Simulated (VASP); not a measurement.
# ZrTi (P-6m2) in VASP: a series of runs

The runs below take ZrTi through single point, with PBEsol, LDA, r2SCAN.

Everything below comes from runs of VASP 6.6.1. Logs are shortened: lines on timing, memory, paths and dates and some standing lists are left out, and cuts for length are marked.

### 1 The cell of the first run

The structure is hexagonal, space group P-6m2 (No. 187). The conventional cell has a = 3.109 Å, b = 3.109 Å, c = 4.920 Å, α = 90.00°, β = 90.00°, γ = 120.00°. Within 4.0 Å of Zr (site symmetry -6m2) lie 6 Ti at 3.05 Å and 6 Zr at 3.11 Å. Ti (site symmetry -6m2) has 6 Zr at 3.05 Å and 6 Ti at 3.11 Å within 4.0 Å.

### 2 Single point, PBEsol

INCAR reads:

```
ALGO = Normal
EDIFF = 1E-6
ENCUT = 520
GGA = PS
ISIF = 2
ISMEAR = -1
LASPH = True
LCHARG = True
LELF = True
LREAL = False
LVHAR = True
LWAVE = False
NBANDS = 19
NELM = 80
PREC = Accurate
SIGMA = 0.15
```

KPOINTS reads:

```
k-points
0
Gamma
  9 9 5
```

POSCAR reads:

```
ZrTi
1.0
    3.1089940000      0.0000000000      0.0000000000
   -1.5544970000      2.6924677842      0.0000000000
    0.0000000000      0.0000000000      4.9204670000
Zr Ti
1 1
Direct
    0.0000000000      0.0000000000      0.0000000000
    0.3333333333      0.6666666667      0.5000000000
```

Potentials or basis: VASP PAW PBE potentials, release 64 (Zr_sv, Ti_sv).

Run with:

```sh
$ cat potpaw_PBE.64/Zr_sv/POTCAR potpaw_PBE.64/Ti_sv/POTCAR > POTCAR
$ mpirun -np 1 vasp_std > vasp.out
```

OUTCAR:

```text
EDIFF = 1E-6
   ENCUT = 520
   GGA = PS
   ISIF = 2
   ISMEAR = -1
   LASPH = True
   LREAL = False
   NELM = 80
   PREC = Accurate

 ion  position               nearest neighbor table
   1  0.000  0.000  0.000-   2 3.05   2 3.05   2 3.05   2 3.05   2 3.05   2 3.05
   2  0.333  0.667  0.500-   1 3.05   1 3.05   1 3.05   1 3.05   1 3.05   1 3.05

  LATTYP: Found a hexagonal cell.
 ALAT       =     3.1089940000
 C/A-ratio  =     1.5826556758

  Lattice vectors:

 A1 = (   3.1089940000,   0.0000000000,   0.0000000000)
 A2 = (  -1.5544970000,   2.6924677842,   0.0000000000)
 A3 = (   0.0000000000,   0.0000000000,   4.9204670000)

Analysis of symmetry for initial positions (statically):
=====================================================================
 Subroutine PRICEL returns:
 Original cell was already a primitive cell.

 Routine SETGRP: Setting up the symmetry group for a
 hexagonal supercell.

 Subroutine GETGRP returns: Found 12 space group operations
 (whereof 12 operations were pure point group operations)
 out of a pool of 24 trial point group operations.

The static configuration has the point symmetry D_3h.

Analysis of symmetry for dynamics (positions and initial velocities):
=====================================================================
 Subroutine PRICEL returns:
 Original cell was already a primitive cell.

 Routine SETGRP: Setting up the symmetry group for a
 hexagonal supercell.

 Subroutine GETGRP returns: Found 12 space group operations
 (whereof 12 operations were pure point group operations)
 out of a pool of 24 trial point group operations.

The dynamic configuration has the point symmetry D_3h.

 Subroutine INISYM returns: Found 12 space group operations
 (whereof 12 operations are pure point group operations),
 and found     1 'primitive' translations

----------------------------------------------------------------------------------------

                                     Primitive cell

  volume of cell :      41.1886

  direct lattice vectors                    reciprocal lattice vectors
     3.108994000  0.000000000  0.000000000     0.321647453  0.185703243  0.000000000
[... 79 lines left out ...]
   ICHARG =      2    charge: 1-file 2-atom 10-const
   ISPIN  =      1    spin polarized calculation?
   LNONCOLLINEAR =      F non collinear calculations
   LSORBIT =      F    spin-orbit coupling
   LASPH  =      T    aspherical Exc in radial PAW
   ENCUT  =  520.0 eV  38.22 Ry    6.18 a.u.   5.78  5.78  9.15*2*pi/ulx,y,z
   NELM   =     80;   NELMIN=  2; NELMDL= -5     # of ELM steps
   EDIFF  = 0.1E-05   stopping-criterion for ELM
   LREAL  =      F    real-space projection
   EDIFFG = 0.1E-04   stopping-criterion for IOM
   NSW    =      0    number of steps for IOM
   IBRION =     -1    ionic relax: 0-MD 1-quasi-New 2-CG
   NFREE  =      0    steps in history (QN), initial steepest desc. (CG)
   ISIF   =      2    stress and relaxation
   ISYM   =      2    0-nonsym 1-usesym 2-fastsym
   POTIM  = 0.5000    time-step for ionic-motion
   TEBEG  =    0.0;   TEEND  =   0.0 temperature during run
   PSTRESS=    0.0 pullay stress
   NELECT =      24.0000    total number of electrons
   NUPDOWN=      -1.0000    fix difference up-down
   EMIN   =  10.00;   EMAX   =-10.00  energy-range for DOS
   EFERMI =   0.00;   METHOD = LEGACY
   ISMEAR =    -1;   SIGMA  =   0.15  broadening in eV -4-tet -1-fermi 0-gaus
   EFERMI_NEDOS =   21; number of points for ismear=-14 and -15
   IALGO  =     38    algorithm
   IMIX   =      4    mixing-type and parameters
     AMIX     =   0.40;   BMIX     =  1.00
     AMIX_MAG =   1.60;   BMIX_MAG =  1.00
  volume/ion in A,a.u.               =      20.59       138.98
  Fermi-wavevector in a.u.,A,eV,Ry     =   1.367371  2.583956 25.438857  1.869703
  Thomas-Fermi vector in A             =   2.493429
   LORBIT       =      0    0 simple, 1 ext, 2 COOP (PROOUT), +10 PAW based schemes
   GGA     = PS    functional components
   LHFCALC =     F    Hartree Fock is set to
   AEXX    =    0.0000 exact exchange contribution
   IVDW    =     0    specifies the selected vdW correction
   LEPSILON=     F    determine dielectric tensor
   LRPA    =     F    only Hartree local field effects (RPA)
 non-spin polarized calculation
  energy-cutoff  :      520.00
  volume of cell :       41.19
 maximum number of plane-waves:      1120
 NGX is ok and might be reduce to    24
   NGX = 11   NGY = 11   NGZ = 19

 number of electron      23.9999999 magnetization

 Free energy of the ion-electron system (eV)
  ---------------------------------------------------
  ext. energy  EPLUGINS =         0.00000000
  ---------------------------------------------------
  free energy    TOTEN  =       -17.32897297 eV

  energy without entropy =      -17.13511744  energy(sigma->0) =      -17.23204521

 E-fermi :   8.3623     XC(G=0): -11.3199

 val. band max:        8.3510202700   @ k =   0.1111  -0.0000   0.2000
 cond. band min:       8.3636753207   @ k =   0.2222   0.2222   0.4000
 fundamental gap:      0.0126550507
 Fermi energy:         8.3623132653

 k-point     1 :       0.0000    0.0000    0.0000
  band No.  band energies     occupation
      1     -48.3531      2.00000
      2     -40.0357      2.00000
      3     -24.7520      2.00000
      4     -24.5233      2.00000
      5     -24.5233      2.00000
      6     -18.1398      2.00000
[... 505 lines left out ...]
      6     -18.2793      2.00000
[... 11 lines left out ...]
     18      12.2135      0.00000
     19      14.8331      0.00000

 [... further k-points ...]

------------------------ aborting loop because EDIFF is reached ----------------------------------------

  FORCE on cell =-STRESS in cart. coord.  units (eV):
  Direction    XX          YY          ZZ          XY          YZ          ZX
  --------------------------------------------------------------------------------------
  -------------------------------------------------------------------------------------
  Total       -1.0477953     -1.0477953     -1.0159367      0.0000000     -0.0000000      0.0000000
  in kB      -40.7577596    -40.7577596    -39.5185042      0.0000000     -0.0000000      0.0000000
  external PRESSURE =     -40.3446745 kB  Pullay stress =       0.0000000 kB

 VOLUME and BASIS-vectors are now :
 -----------------------------------------------------------------------------
  energy-cutoff  :      520.00
  volume of cell :       41.19
      direct lattice vectors                 reciprocal lattice vectors
     3.108994000  0.000000000  0.000000000     0.321647453  0.185703243  0.000000000
    -1.554497000  2.692467784  0.000000000     0.000000000  0.371406487  0.000000000
     0.000000000  0.000000000  4.920467000     0.000000000  0.000000000  0.203232742

 POSITION                                       TOTAL-FORCE (eV/Angst)
 -----------------------------------------------------------------------------------
      0.00000      0.00000      0.00000         0.000000     -0.000000      0.000000
     -0.00000      1.79498      2.46023        -0.000000      0.000000      0.000000
 -----------------------------------------------------------------------------------
    total drift:                                0.000000     -0.000000     -0.000000

  FREE ENERGIE OF THE ION-ELECTRON SYSTEM (eV)
  ---------------------------------------------------
  free  energy   TOTEN  =       -17.3289729747 eV

  energy  without entropy=      -17.1351174401  energy(sigma->0) =      -17.23204521
```

OSZICAR:

```text
N       E                     dE             d eps       ncg     rms          rms(c)
DAV:   1     0.266394725865E+03    0.26639E+03   -0.12885E+04  1368   0.142E+03
DAV:   2     0.453096605727E+01   -0.26186E+03   -0.25590E+03  1427   0.416E+02
DAV:   3    -0.184657517648E+02   -0.22997E+02   -0.22472E+02  2501   0.104E+02
DAV:   4    -0.194223841783E+02   -0.95663E+00   -0.95406E+00  1643   0.198E+01
DAV:   5    -0.194687857173E+02   -0.46402E-01   -0.46385E-01  2068   0.330E+00    0.159E+01
DAV:   6    -0.198957977559E+02   -0.42701E+00   -0.41614E+01  1690   0.312E+01    0.115E+01
DAV:   7    -0.176215315805E+02    0.22743E+01   -0.28423E+01  1770   0.209E+01    0.575E+00
DAV:   8    -0.173276622844E+02    0.29387E+00   -0.20473E+00  1715   0.857E+00    0.125E+00
DAV:   9    -0.173314190235E+02   -0.37567E-02   -0.19293E-01  1913   0.244E+00    0.612E-01
DAV:  10    -0.173293142145E+02    0.21048E-02   -0.24830E-02  1730   0.997E-01    0.209E-01
DAV:  11    -0.173290908314E+02    0.22338E-03   -0.68150E-03  1741   0.520E-01    0.103E-01
DAV:  12    -0.173290066633E+02    0.84168E-04   -0.10537E-03  1880   0.143E-01    0.642E-02
DAV:  13    -0.173289767165E+02    0.29947E-04   -0.98577E-05  1520   0.714E-02    0.171E-02
DAV:  14    -0.173289727145E+02    0.40020E-05   -0.17634E-05  1741   0.266E-02    0.610E-03
DAV:  15    -0.173289729747E+02   -0.26020E-06   -0.14945E-06   908   0.775E-03
   1 F= -.17328973E+02 E0= -.17232045E+02  d E =-.193856E+00
```

stdout:

```text
POSCAR found type information on POSCAR ZrTi
 POSCAR found :  2 types and       2 ions
 scaLAPACK will be used
 -----------------------------------------------------------------------------
|                                                                             |
|                                                                             |
|     You enforced a specific xc type in the INCAR file but a different       |
|     I HOPE YOU KNOW WHAT YOU ARE DOING!                                     |
|                                                                             |
 -----------------------------------------------------------------------------

 LDA part: xc-table for (Slater+PW92), standard interpolation
 POSCAR, INCAR and KPOINTS ok, starting setup
 FFT: planning ... GRIDC
 FFT: planning ... GRID_SOFT
 FFT: planning ... GRID
 WAVECAR not read
 entering main loop
```

It took 26 s on 1 thread of AMD EPYC 7R13, shared host; peak memory 0.15 GiB.

Results:

- Free energy: -17.3290 eV
- Pressure: -4.0 GPa
- Band gap on the k mesh: zero (bands 12 and 13 overlap by 0.97 eV)

Caveat: the cell stands under tension; the PAW data sets were made with another functional, which shifts forces and pressure a little.

### 3 Single point, LDA

INCAR reads:

```
SYSTEM = ZrTi
  PREC = Accurate
  ENCUT = 520
  EDIFF = 1E-6
  ISMEAR = -1
  SIGMA = 0.15
  LREAL = .FALSE.
  LASPH = .TRUE.
  NELM = 80
  ALGO = Normal
  ISIF = 2
  LWAVE = .FALSE.
  LCHARG = .FALSE.
  GGA = CA
  NBANDS = 19
```

KPOINTS reads:

```
Automatic mesh
0
G
  9 9 5
  0 0 0
```

POSCAR is that of step 2.

Potentials or basis: VASP PAW LDA potentials, release 64 (Zr_sv, Ti_sv).

Run with:

```sh
$ cat potpaw_LDA.64/Zr_sv/POTCAR potpaw_LDA.64/Ti_sv/POTCAR > POTCAR
$ mpirun -np 1 vasp_std > vasp.out
```

It took 22 s on 1 thread of AMD EPYC 7R13, shared host; peak memory 0.13 GiB.

Results (log left out):

```yaml
Free_energy: -17.6920 eV
Pressure: -7.2 GPa
Band_gap_on_the_k_mesh: zero (bands 12 and 13 overlap by 0.94 eV)
```

Levels at points of the mesh, in eV from the Fermi level:
```csv
k point,band 9,band 10,band 11,band 12,band 13,band 14,band 15,band 16
"(0.00, 0.00, 0.00)",-5.73,-2.78,0.76,0.76,0.94,1.19,1.50,1.50
```

Caveat: the cell stands under tension.

### 4 Single point, r2SCAN

POSCAR is that of step 3.

INCAR.step1 reads:

```
SYSTEM = ZrTi
  PREC = Accurate
  ENCUT = 520
  ISMEAR = -1
  SIGMA = 0.15
  LREAL = .False.
  LASPH = .True.
  NELM = 100
  NBANDS = 19
  GGA = PE
  ALGO = Normal
  EDIFF = 1E-4
  LWAVE = .True.
  LCHARG = .False.
```

INCAR.step2 reads:

```
SYSTEM = ZrTi
  PREC = Accurate
  ENCUT = 520
  EDIFF = 1E-7
  ISMEAR = -1
  SIGMA = 0.15
  LREAL = .False.
  LASPH = .True.
  NELM = 100
  ALGO = Normal
  ISIF = 2
  LWAVE = .False.
  LCHARG = .False.
  METAGGA = R2SCAN
  LMIXTAU = .True.
  NBANDS = 19
  ISTART = 1
```

KPOINTS reads:

```
regular mesh
0
Gamma
  9 9 5
  0 0 0
```

Potentials or basis: VASP PAW PBE potentials, release 64 (Zr_sv, Ti_sv).

Run with:

```sh
$ cat potpaw_PBE.64/Zr_sv/POTCAR potpaw_PBE.64/Ti_sv/POTCAR > POTCAR
$ cp INCAR.step1 INCAR
$ mpirun -np 1 vasp_std > vasp.out
$ cp INCAR.step2 INCAR
$ mpirun -np 1 vasp_std > vasp.out
```

OUTCAR:

```text
SYSTEM = ZrTi
   PREC = Accurate
   ENCUT = 520
   EDIFF = 1E-7
   ISMEAR = -1
   LREAL = .False.
   LASPH = .True.
   NELM = 100
   ISIF = 2
   METAGGA = R2SCAN
   ISTART = 1

 ion  position               nearest neighbor table
   1  0.000  0.000  0.000-   2 3.05   2 3.05   2 3.05   2 3.05   2 3.05   2 3.05
   2  0.333  0.667  0.500-   1 3.05   1 3.05   1 3.05   1 3.05   1 3.05   1 3.05

  LATTYP: Found a hexagonal cell.
 ALAT       =     3.1089940000
 C/A-ratio  =     1.5826556758

  Lattice vectors:
[... 715 lines left out ...]

------------------------ aborting loop because EDIFF is reached ----------------------------------------

  FORCE on cell =-STRESS in cart. coord.  units (eV):
  Direction    XX          YY          ZZ          XY          YZ          ZX
  --------------------------------------------------------------------------------------
  -------------------------------------------------------------------------------------
  Total       -0.0104021     -0.0104021     -0.0752124      0.0000000     -0.0000000     -0.0000000
  in kB       -0.4046252     -0.4046252     -2.9256546      0.0000000     -0.0000000     -0.0000000
  external PRESSURE =      -1.2449684 kB  Pullay stress =       0.0000000 kB

 VOLUME and BASIS-vectors are now :
 -----------------------------------------------------------------------------
  energy-cutoff  :      520.00
  volume of cell :       41.19
      direct lattice vectors                 reciprocal lattice vectors
     3.108994000  0.000000000  0.000000000     0.321647453  0.185703243  0.000000000
    -1.554497000  2.692467784  0.000000000     0.000000000  0.371406487  0.000000000
     0.000000000  0.000000000  4.920467000     0.000000000  0.000000000  0.203232742

 POSITION                                       TOTAL-FORCE (eV/Angst)
 -----------------------------------------------------------------------------------
      0.00000      0.00000      0.00000        -0.000000      0.000000      0.000000
     -0.00000      1.79498      2.46023         0.000000      0.000000      0.000000
 -----------------------------------------------------------------------------------
    total drift:                                0.000000     -0.000000     -0.000000

  FREE ENERGIE OF THE ION-ELECTRON SYSTEM (eV)
  ---------------------------------------------------
  free  energy   TOTEN  =       -35.6086695870 eV

  energy  without entropy=      -35.4425921975  energy(sigma->0) =      -35.52563089
```

OUTCAR.step1:

```text
SYSTEM = ZrTi
   PREC = Accurate
   ENCUT = 520
   ISMEAR = -1
   LREAL = .False.
   LASPH = .True.
[... 750 lines left out ...]
      0.00000      0.00000      0.00000        -0.000000      0.000000      0.000000
     -0.00000      1.79498      2.46023         0.000000      0.000000      0.000000
 -----------------------------------------------------------------------------------
    total drift:                               -0.000000      0.000000     -0.000000

  FREE ENERGIE OF THE ION-ELECTRON SYSTEM (eV)
  ---------------------------------------------------
  free  energy   TOTEN  =       -16.2927145233 eV

  energy  without entropy=      -16.0999529699  energy(sigma->0) =      -16.19633375
```

Run time: 2.1 min. Hardware: 1 thread of AMD EPYC 7R13, shared host; peak memory 0.16 GiB.

Results:

```
Free energy            : -35.6087 eV
Pressure               : -0.1 GPa
Band gap on the k mesh : zero (bands 12 and 13 overlap by 1.12 eV)
```

Stress tensor (GPa, compression positive):
```
-0.04  0.00  0.00
 0.00 -0.04  0.00
 0.00  0.00 -0.29
```

Caveat: the PAW data sets were made with another functional, which shifts forces and pressure a little.

### 5 The runs side by side

| level | potentials or basis | gap on the mesh (eV) | pressure (GPa) |
| --- | --- | --- | --- |
| PBEsol | VASP PAW PBE potentials, release 64 (Zr_sv, Ti_sv) | none | -4.0 |
| LDA | VASP PAW LDA potentials, release 64 (Zr_sv, Ti_sv) | none | -7.2 |
| r2SCAN | VASP PAW PBE potentials, release 64 (Zr_sv, Ti_sv) | none | -0.1 |

Alike in all rows: task single point; no spin polarisation; cell as given; k mesh 9 × 9 × 5; cutoff (eV) 520; smearing fermi-dirac 0.15 eV.

Caveats: the cell stands under tension (at least some runs); the PAW data sets were made with another functional, which shifts forces and pressure a little (at least some runs).

Total energies depend on the potentials used, so only differences within one code and one set of settings carry meaning.
